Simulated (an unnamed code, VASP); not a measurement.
## BeSe: VASP beside the unnamed code

Aim: how closely do two programs agree when they are given the same cell, functional and k mesh? The cell is taken from a series of VASP runs on this material, whose earlier steps may have relaxed, scaled or displaced it; both programs get it as it stands.

Method: plane waves, with VASP 6.6.1 beside it; relaxation of cell and atoms at LDA and band structure at HSE06, spin-orbit coupling, in the unnamed code.

**1. The structure**

Symmetry: F-43m, No. 216, cubic system. Conventional cell: a = 5.070 Å, b = 5.070 Å, c = 5.070 Å, α = 90.00°, β = 90.00°, γ = 90.00°. Se has 4 Be at 2.20 Å nearest. Be has 4 Se at 2.20 Å nearest. Farther neighbours and most contacts between anions are not listed.

Structure file:

```xyz
2
Lattice="0.0000 2.5350 2.5350 2.5350 0.0000 2.5350 2.5350 2.5350 0.0000" Properties=species:S:1:pos:R:3 pbc="T T T"
Se    3.8025    3.8025    3.8025
Be    0.0000    0.0000    0.0000
```

**2. VASP: relaxation of cell and atoms, LDA**

The relaxed volume is the usual yardstick between codes: its relative difference is about their pressure difference at one cell divided by the bulk modulus.

Lines of VASP's logs that name or quote its potential files are left out.

INCAR

```
SYSTEM = BeSe
PREC = Accurate
ENCUT = 450
EDIFF = 1E-06
NELM = 100
ISMEAR = 0
SIGMA = 0.03
LREAL = .FALSE.
ALGO = Normal
GGA = CA
NBANDS = 10
LORBIT = 11
LWAVE = .FALSE.
LCHARG = .FALSE.
KPAR = 4
IBRION = 2
NSW = 50
ISIF = 3
EDIFFG = -0.006
```

POSCAR

```
BeSe
1.0
    0.0000000000      2.5350000000      2.5350000000
    2.5350000000      0.0000000000      2.5350000000
    2.5350000000      2.5350000000      0.0000000000
Se Be
1 1
Direct
    0.7500000000      0.7500000000      0.7500000000
    0.0000000000      0.0000000000      0.0000000000
```

KPOINTS

```
Automatic mesh
0
Gamma
8 8 8
0 0 0
```

PAW data sets: Se and Be (LDA family, release 64).

Command:

```sh
> mpirun -np 4 vasp_std
```

Numbers of over 12 decimals in the logs are rounded to 6 here.

What it wrote:

```text
[banner, memory and clock lines left out]
running    4 mpi-ranks, on    1 nodes
 distrk:  each k-point on    1 cores,    4 groups
 distr:  one band on    1 cores,    1 groups

 POSCAR found type information on POSCAR SeBe
 POSCAR found :  2 types and       2 ions
 LDA part: xc-table for (Slater(with rela. corr.)+CA(PZ))
 , standard interpolation
 POSCAR, INCAR and KPOINTS ok, starting setup
 FFT: planning ... GRIDC
 FFT: planning ... GRID_SOFT
 FFT: planning ... GRID
 WAVECAR not read
 entering main loop
       N       E                     dE             d eps       ncg     rms          rms(c)
DAV:   1     0.190981875974E+02    0.19098E+02   -0.35184E+03   580   0.608E+02
DAV:   2    -0.927559242966E+01   -0.28374E+02   -0.27066E+02   830   0.102E+02
DAV:   3    -0.102167113807E+02   -0.94112E+00   -0.94030E+00   702   0.207E+01
DAV:   4    -0.102202190326E+02   -0.35077E-02   -0.35074E-02   728   0.143E+00
DAV:   5    -0.102202301227E+02   -0.11090E-04   -0.11090E-04   684   0.749E-02    0.373E+00
DAV:   6    -0.100715237077E+02    0.14871E+00   -0.82784E-02   656   0.143E+00    0.225E+00
DAV:   7    -0.100087064671E+02    0.62817E-01   -0.13456E-01   664   0.184E+00    0.258E-01
DAV:   8    -0.100088434725E+02   -0.13701E-03   -0.27453E-03   668   0.349E-01    0.186E-02
DAV:   9    -0.100088442558E+02   -0.78327E-06   -0.21643E-05   716   0.336E-02    0.187E-02
DAV:  10    -0.100088453472E+02   -0.10914E-05   -0.31847E-06   674   0.897E-03    0.277E-03
DAV:  11    -0.100088454175E+02   -0.70243E-07   -0.62919E-07   390   0.378E-03
   1 F= -.10008845E+02 E0= -.10008845E+02  d E =-.100088E+02
 curvature:   0.00 expect dE= 0.000E+00 dE for cont linesearch  0.000E+00
 trial: gam= 0.00000 g(F)=  0.505E-47 g(S)=  0.229E-02 ort = 0.000E+00 (trialstep = 0.100E+01)
 search vector abs. value=  0.229E-02
 bond charge predicted
       N       E                     dE             d eps       ncg     rms          rms(c)
DAV:   1    -0.100138362836E+02   -0.49909E-02   -0.77712E-02   608   0.142E+00    0.351E-01
DAV:   2    -0.100102801815E+02    0.35561E-02   -0.77573E-03   618   0.413E-01    0.130E-01
DAV:   3    -0.100097194958E+02    0.56069E-03   -0.25147E-03   642   0.236E-01    0.672E-02
DAV:   4    -0.100096878631E+02    0.31633E-04   -0.54302E-05   628   0.433E-02    0.386E-02
DAV:   5    -0.100096772424E+02    0.10621E-04   -0.15102E-05   676   0.223E-02    0.126E-02
DAV:   6    -0.100096771724E+02    0.70076E-07   -0.22303E-07   354   0.340E-03
   2 F= -.10009677E+02 E0= -.10009677E+02  d E =-.831755E-03
 trial-energy change:   -0.000832  1 .order   -0.000824   -0.002288    0.000640
 step:   0.7841(harm=  0.7814)  dis= 0.00000  next Energy=   -10.009746 (dE=-0.901E-03)
 bond charge predicted
       N       E                     dE             d eps       ncg     rms          rms(c)
DAV:   1    -0.100099334333E+02   -0.25619E-03   -0.35745E-03   606   0.306E-01    0.763E-02
DAV:   2    -0.100097679583E+02    0.16547E-03   -0.35837E-04   606   0.884E-02    0.280E-02
DAV:   3    -0.100097417372E+02    0.26221E-04   -0.11698E-04   638   0.508E-02    0.151E-02
DAV:   4    -0.100097402673E+02    0.14699E-05   -0.25127E-06   592   0.933E-03    0.862E-03
DAV:   5    -0.100097397599E+02    0.50741E-06   -0.69898E-07   318   0.489E-03
   3 F= -.10009740E+02 E0= -.10009740E+02  d E =-.894342E-03
 curvature:  -0.39 expect dE=-0.111E-06 dE for cont linesearch -0.111E-06
 trial: gam=-0.01104 g(F)=  0.339E-47 g(S)=  0.285E-06 ort = 0.256E-04 (trialstep = 0.957E+00)
 search vector abs. value=  0.136E-09
 reached required accuracy - stopping structural energy minimisation
```

Hardware: 4 MPI ranks of AMD EPYC 7R43 (Zen 3), shared host.

From OUTCAR (step 2):

```text
ion  position               nearest neighbor table
   1  0.750  0.750  0.750-   2 2.20   2 2.20   2 2.20   2 2.20
   2  0.000  0.000  0.000-   1 2.20   1 2.20   1 2.20   1 2.20

  LATTYP: Found a face centered cubic cell.
 ALAT       =     5.0700000000

 Subroutine GETGRP returns: Found 24 space group operations
 (whereof 24 operations were pure point group operations)

The static configuration has the point symmetry T_d .

 Found     29 irreducible k-points:

   k-points           NKPTS =     29   k-points in BZ     NKDIM =     29   number of bands    NBANDS=     10

   dimension x,y,z NGX =    28 NGY =   28 NGZ =   28
   dimension x,y,z NGXF=    56 NGYF=   56 NGZF=   56

   ENCUT  =  450.0 eV  33.07 Ry    5.75 a.u.   6.20  6.20  6.20*2*pi/ulx,y,z

   NELECT =       8.0000    total number of electrons

 k-points in reciprocal lattice and weights: Automatic mesh
   0.00000000  0.00000000  0.00000000       0.002
   0.12500000  0.00000000  0.00000000       0.016
   0.25000000  0.00000000  0.00000000       0.016
   0.37500000  0.00000000  0.00000000       0.016
   0.50000000  0.00000000  0.00000000       0.008
   0.12500000  0.12500000  0.00000000       0.012
   0.25000000  0.12500000  0.00000000       0.047
   0.37500000  0.12500000  0.00000000       0.047
   0.50000000  0.12500000  0.00000000       0.047
[...]
-0.37500000  0.50000000  0.12500000       0.023
  -0.25000000  0.50000000  0.25000000       0.012

 average (electrostatic) potential at core
       1 -59.8838       2 -32.7923

 E-fermi :   3.8600

 k-point     1 :       0.0000    0.0000    0.0000
  band No.  band energies     occupation
      1     -10.3875      2.00000
      2       3.6459      2.00000
      3       3.6459      2.00000
      4       3.6459      2.00000
      5       8.0865      0.00000
      6       8.5807      0.00000
      7       8.5807      0.00000
      8       8.5807      0.00000
      9      15.6813      0.00000
    ...

 k-point     2 :       0.1250    0.0000    0.0000
  band No.  band energies     occupation
      1     -10.2266      2.00000
      2       2.2773      2.00000
      3       3.4211      2.00000
      4       3.4211      2.00000
      5       8.2018      0.00000
      6       8.9458      0.00000
      7       8.9458      0.00000
      8       9.8677      0.00000
      9      15.2734      0.00000
    ...

 k-point     3 :       0.2500    0.0000    0.0000
  band No.  band energies     occupation
      1      -9.7872      2.00000
      2       0.1060      2.00000
      3       2.9844      2.00000
      4       2.9844      2.00000
      5       8.1338      0.00000
      6       9.5058      0.00000
      7       9.5058      0.00000
      8      12.0770      0.00000
      9      14.9364      0.00000
    ...

  Total        0.0019860      0.0019860      0.0019860      0.0000000      0.0000000      0.0000000
  in kB        0.0966810      0.0966810      0.0966810      0.0000000      0.0000000      0.0000000
  external PRESSURE =       0.0966810 kB  Pullay stress =       0.0000000 kB

  energy-cutoff  :      450.00
  volume of cell :       32.91
      direct lattice vectors                 reciprocal lattice vectors
    -0.000000000  2.543525462  2.543525462    -0.196577549  0.196577549  0.196577549
     2.543525462  0.000000000  2.543525462     0.196577549 -0.196577549  0.196577549
     2.543525462  2.543525462  0.000000000     0.196577549  0.196577549 -0.196577549

 POSITION                                       TOTAL-FORCE (eV/Angst)
 -----------------------------------------------------------------------------------
      3.81529      3.81529      3.81529        -0.000000     -0.000000     -0.000000
      0.00000      0.00000      0.00000         0.000000      0.000000      0.000000
 -----------------------------------------------------------------------------------
    total drift:                                0.000000      0.000000      0.000000

  FREE ENERGIE OF THE ION-ELECTRON SYSTEM (eV)
  ---------------------------------------------------
  free  energy   TOTEN  =       -10.0097397599 eV

  energy  without entropy=      -10.0097397599  energy(sigma->0) =      -10.00973976

 reached required accuracy - stopping structural energy minimisation

 total charge
# of ion       s       p       d       tot
------------------------------------------
    1        1.428   2.542   0.034   4.003
    2        0.383   0.640   0.000   1.024
--------------------------------------------------
tot          1.811   3.182   0.034   5.027

[... 3 further parts left out ...]
```

**3. The unnamed code: relaxation of cell and atoms, LDA**

The unnamed code runs on its default PAW (the set named soft_2) files.

The same cell, functional (in two slightly different forms), mesh and smearing now go to the unnamed code, which takes its cutoff from its data sets.

input.yaml

```yaml
crystal:
  lattice:
    - [0.0, 2.535, 2.535]
    - [2.535, 0.0, 2.535]
    - [2.535, 2.535, 0.0]
  atoms:
    - { symbol: Se, position: [0.75, 0.75, 0.75] }
    - { symbol: Be, position: [0.0, 0.0, 0.0] }
hamiltonian:
  xc: lda
  pseudopotentials: { kind: paw }
kpoints:
  mp_grid: { grid: [8, 8, 8] }
scf:
  occupations: { method: gaussian, width: 0.03 }
relax:
  f_tol: 0.01
  max_steps: 60
  cell: { stress_tol: 0.05 }
output:
  forces: true
  stress: true
```

Command:

```sh
> dft run input.yaml --threads 4 --pin off --max-ram 9216MiB --backend cpu --events-out ev --progress --plain --runs-dir out
```

What it wrote:

```text
Engine: dft, aarch64-unknown-linux-gnu
Pseudopotentials: kind: paw
Pseudopotential: Se, paw, valence charge 16, recommended cutoff 420 eV (normal), Se.paw
Pseudopotential: Be, paw, valence charge 2, recommended cutoff 420 eV (normal), Be.paw
Functional definition: SPW92
  exchange = slater_x
  correlation = pw_c
Crystal: 2 atoms, lattice volume = 32.581 Å³
Basis set: ecut = 420 eV, 609 PW (Γ)
Bands: 13, of which v1, the nominal top of the filled ones, is band 9 counted from 1 (8 counted from 0)
Symmetry: 24 space group operations
Space group: F-43m (ITA 216), of the structure as read, at distance tolerance 3.2e-5 Å
k-points: 29 of 512 (time reversal used)
Non-local potential: Se, projectors of the file, l = 0: 2, l = 1: 2, l = 2: 3, l = 3: 1
Non-local potential: Be, projectors of the file, l = 0: 2, l = 1: 2, l = 2: 1
PAW form: soft (Blöchl's): semilocal exchange-correlation on the pseudo side does not see the compensation charge
PAW frozen core: Se, regenerated for the run's functional, and the local potential with it (the file was generated under x = pbe(κ = 0.804, μ = 0.219515), c = pbe(β = 0.066725))
PAW frozen core: Be, regenerated for the run's functional, and the local potential with it (the file was generated under x = pbe(κ = 0.804, μ = 0.219515), c = pbe(β = 0.066725))
PAW one-centre angular grid: Se, 590 points (default); XC on 64 Gauss nodes
PAW one-centre angular grid: Be, 110 points (default); XC on 64 Gauss nodes
Initial density: superposition of atomic densities (neutral atoms: chi_scale 0, normalization atom), corrected by the library's trained network
Initial wavefunctions: pseudopotential atomic-orbital guess
Functional: x = slater, c = lda
SCF iter   1: F=—  HF=-5473.136782 eV  |F-HF|=—  |Δ(HF+E_count)|=         —  Δρ=4.64e-3  dr2=3.87e-3  ethr=1.77e-3  ⟨swp⟩=6.2  Hψ=2336  notcnv=0
preconditioner: auto → none  [insulator: Δε(μ)=2.408 eV  Ē_g=12.354 eV  σ=0.030 eV  W_gap=1.00  n_scr=8 (ndim 8)  ℏωp=18.4 eV  f_vac=0.008  D(μ)=0.00/eV (n_scr^D=0)  ε∞_Penn≈3.2]
SCF iter   2: F=—  HF=-5473.135746 eV  |F-HF|=—  |Δ(HF+E_count)|=   1.04e-3  Δρ=1.77e-3  dr2=4.54e-4  ethr=2.15e-5  ⟨swp⟩=2.2  Hψ=739  notcnv=0
SCF iter   3: F=—  HF=-5473.135675 eV  |F-HF|=—  |Δ(HF+E_count)|=   7.13e-5  Δρ=7.32e-4  dr2=8.31e-5  ethr=2.52e-6  ⟨swp⟩=2.0  Hψ=630  notcnv=0
SCF iter   4: F=—  HF=-5473.135655 eV  |F-HF|=—  |Δ(HF+E_count)|=   2.01e-5  Δρ=1.48e-4  dr2=3.04e-6  ethr=4.62e-7  ⟨swp⟩=2.9  Hψ=644  notcnv=0
iter 5 did not close the SCF: its close was put off for the readings that it lacked (scf_convergence_deferred on its scf_iter line)
SCF iter   5: F=-5473.135655 eV  HF=-5473.135655 eV  |F-HF|=1.28e-8  |Δ(HF+E_count)|=   1.55e-8  Δρ=7.56e-6  dr2=1.78e-8  ethr=1.69e-8  ⟨swp⟩=1.0  Hψ=382  notcnv=0
SCF iter   6: F=-5473.135655 eV  HF=-5473.135655 eV  |F-HF|=2.56e-10  |Δ(HF+E_count)|=   3.85e-9  Δρ=1.44e-6  dr2=3.73e-10  ethr=9.92e-11  ⟨swp⟩=1.9  Hψ=1229  notcnv=0
SCF 1 converged in 6 iterations: F = -5473.135655 eV  dr2 = 3.73e-10
  greatest PAW one-centre occupation: 1.000 electrons in one spin orbital (limit 2), on the Se atom at site 0 (counted from 0), in its partial waves of l = 2
relax step   1: F+E_penalty+E_count = -5473.13565492 eV  Δ(F+E_penalty+E_count) = +0.000e0 eV  max|allowed force component| = 1.509e-16 eV/Å  Δτ_max = 0.0000 Å  P = +0.582 GPa  Ω = 32.581 Å³  (6 SCF iters, dr2 threshold 1.00e-7 eV, accepted)
[...]
relax step   2: F+E_penalty+E_count = -5473.13600842 eV  Δ(F+E_penalty+E_count) = -3.535e-4 eV  max|allowed force component| = 9.425e-17 eV/Å  Δτ_max = 0.0000 Å  P = +0.136 GPa  Ω = 32.752 Å³  energy of the carried Pulay correction = -2.742e-5 eV  (3 SCF iters, dr2 threshold 2.00e-7 eV, accepted)
[...]
relax step   3: F+E_penalty+E_count = -5473.13602240 eV  Δ(F+E_penalty+E_count) = -1.398e-5 eV  max|allowed force component| = 8.066e-17 eV/Å  Δτ_max = 0.0000 Å  P = +0.001 GPa  Ω = 32.804 Å³  energy of the carried Pulay correction = -3.583e-5 eV  (3 SCF iters, dr2 threshold 4.64e-8 eV, accepted)
[...]
relax step   4: F+E_penalty+E_count = -5473.13605498 eV  Δ(F+E_penalty+E_count) = -3.258e-5 eV  max|allowed force component| = 6.997e-17 eV/Å  Δτ_max = 0.0000 Å  P = +0.001 GPa  Ω = 32.804 Å³  stress off target by 1.18e-3 GPa  SCF on the basis re-selected at this cell (its energy is not comparable with the rows above)  (4 SCF iters)
basis re-selected at this cell: Δ(F+E_penalty+E_count) = -3.258e-5 eV, ΔP = +0.000 GPa vs the last step (what re-selecting the basis moved, of the pressure what is left beyond the Pulay correction that the steps carried, after the strain that the cell walked since its last selection, with what the two solves' SCF thresholds leave and, on support functions, any second-order correction that the steps lacked; it is no measure of the basis error at this ecutwfc). The dense FFT grid was sized anew with the basis: this SCF ran on 25×25×25 points, the steps before it on 24×24×24, so part of this shift can come from that change (see relax.cell in the input reference). [rest of the remark cut]
SCF converged after 4 iterations
Free energy (F): -5473.136055 eV
Harris-Foulkes:  -5473.136055 eV  (|F-HF|=5.46e-12)
Internal energy: -5473.136055 eV  (E = F + TS)
E sigma→0 (E₀):  -5473.136055 eV
Fermi energy:    8.417549 eV
--- Per-component energies (eV) ---
  E_band       = -382.552519
  E_kinetic    = 141.066643
  E_local      = -2497.012815  (includes V_loc(G=0)·N_el)
  E_nonlocal   = -585.185624
  E_hartree    = 1232.888515
  E_xc         = -123.937639
  E_vxc        = -120.328275  (∫ρ·V_xc dr)
  E_paw        = -1881.499921  (= ΣΔE_a)
  E_vpaw       = 213.131077  (= ΣTr[D̂ρ^β])
  E_aug_tail   = -0.000583  (compensation charges beyond the density's cutoff)
  E_ewald      = -1761.702279
  E_core_change = 2.247649  (= ΣΔE_core)
  E_smearing   = -0.000000  (= −TS)
  E_closure    = -0.000000  (closes the sum)
  Σ components = -5473.136055   (vs F -5473.136055, Δ=0.00e0)
--- Forces (eV/Å), atoms counted from 1 ---
  atom   1  Se     0.00000000     0.00000000     0.00000000
  atom   2  Be     0.00000000     0.00000000     0.00000000
  max |Σ_I F_I| component: 1.56e-16 eV/Å
--- Stress (GPa, compression-positive) ---
        0.001179       0.000000      -0.000000
       -0.000000       0.001179       0.000000
        0.000000       0.000000       0.001179
  P = ⅓ Tr σ = 0.0012 GPa (0.012 kbar)
--- Relaxed structure (3 steps of the walk, 3 accepted, 1 SCFs on fresh bases) ---
  F+E_penalty+E_count = -5473.13605498 eV   max|allowed force component| = 6.997e-17 eV/Å   (the final SCF, on the basis selected at the relaxed cell)
  cell:  # Å, volume = 32.8041 Å³
    - [0, 2.540774, 2.540774]
    - [2.540774, 0, 2.540774]
    - [2.540774, 2.540774, 0]
  atoms:
    - { symbol: Se, position: [0.75, 0.75, 0.75] }
    - { symbol: Be, position: [0, 0, 0] }
```

The job ended after 1.4 s (4 threads of Arm Neoverse V1, shared host; peak memory 0.3 GiB; 4.4 s of CPU time).

**4. Side by side**

Known differences besides the potentials themselves: the two LDA forms differ slightly; both relaxations stop at a tolerance, which leaves soft axes loose, and VASP keeps its plane-wave basis; the data sets hold 18 valence electrons in the unnamed code (default PAW (the set named soft_2) files) and 8 in VASP; the cutoff is 420 eV in the unnamed code and 450 eV in VASP; VASP's log shows a relativistic correction to its local exchange, the unnamed code's none; the unnamed code adds a Pulay correction to the stress that steers its cell, VASP none. Total energies have different zeros and are not compared.

The two programs side by side:

```csv
quantity,unnamed code,VASP,difference
volume (Å³),32.80,32.91,-0.32 %
"edge a after relaxation, in the typed setting (Å)",3.593,3.597,-0.11 %
```

The walks stopped with 0.00 GPa left in the unnamed code and 0.01 GPa in VASP; each walk ends within a tolerance, so the volume difference is uncertain by about these residues over the bulk modulus, most in soft cells.

**5. The unnamed code: band structure, HSE06, spin-orbit coupling**

The same path points are solved in both programs, so levels can be compared one by one.

The cell is taken from a series of VASP runs on this material, whose earlier steps may have relaxed, scaled or displaced it; both programs get it as it stands.

input.yaml

```yaml
crystal:
  lattice:
    - [0.0, 2.535, 2.535]
    - [2.535, 0.0, 2.535]
    - [2.535, 2.535, 0.0]
  atoms:
    - { symbol: Se, position: [0.75, 0.75, 0.75] }
    - { symbol: Be, position: [0.0, 0.0, 0.0] }
hamiltonian:
  xc: { exchange: pbe, correlation: pbe, exx: { coeff: 0.25, omega: 0.2 } }
  pseudopotentials: { kind: paw_fr }
magnetization:
  noncollinear: true
  spin_orbit: true
kpoints:
  mp_grid: { grid: [5, 5, 5] }
  band_path:
    path:
      - [0.0, 0.0, 0.0]
      - [0.5, 0.0, 0.5]
      - [0.5, 0.22222, 0.72222]
      - [0.40278, 0.34722, 0.75]
      - [0.125, 0.125, 0.25]
      - [0.27778, 0.27778, 0.27778]
      - [0.55556, 0.38889, 0.55556]
      - [0.58333, 0.25, 0.66667]
      - [0.5, 0.30556, 0.69444]
      - [0.48611, 0.48611, 0.52778]
      - [0.625, 0.25, 0.625]
      - [0.5, 0.0, 0.5]
    npoints: 1
scf:
  occupations: { method: gaussian, width: 0.03 }
  n_extra_bands: 14
output:
  forces: true
  stress: true
  eigenvalues: true
```

What it wrote:

```text
[...]
k-point 0: bands = [... 14 lower, 7.1340, 7.1340, 7.1340, 7.1340, 12.8116, 12.8116, 13.0524, 13.0524, ... 10 higher]
  k-point 1: bands = [... 14 lower, 6.3216, 6.3216, 6.6006, 6.6008, 12.7187, 12.7187, 13.8450, 13.8450, ... 10 higher]
  k-point 2: bands = [... 14 lower, 5.6980, 5.6980, 5.9651, 5.9652, 12.5434, 12.5434, 14.0969, 14.0969, ... 10 higher]
  k-point 9: bands = [... 14 lower, 2.8558, 2.9514, 3.9778, 4.0322, 13.5165, 13.5514, 14.5838, 14.5995, ... 10 higher]
[key lines of the parts left out:]
Magnetization: |M| = 0.0000 μB,  M = (+0.0000, +0.0000, +0.0000) μB
Free energy (F): -5564.390026 eV
Fermi energy:    8.888206 eV
P = ⅓ Tr σ = 4.1172 GPa (41.172 kbar)
```

The job ended after 98 s (4 threads; peak memory 0.99 GiB; 6 min of CPU time).

[end of part 1 of 2]

[Lines on the potential files, build, host, timing and source positions are cut from VASP's logs without a mark.]

[Logs are printed without paths, hosts, clocks, repeated set-up lines and the standing remarks that a program may print on its own settings, such as how far it seeks lower states.]

[Hosts, paths, dates, database ids (printed as entryN), source tags and the programs' standing remarks are cut or masked in the printed files.]
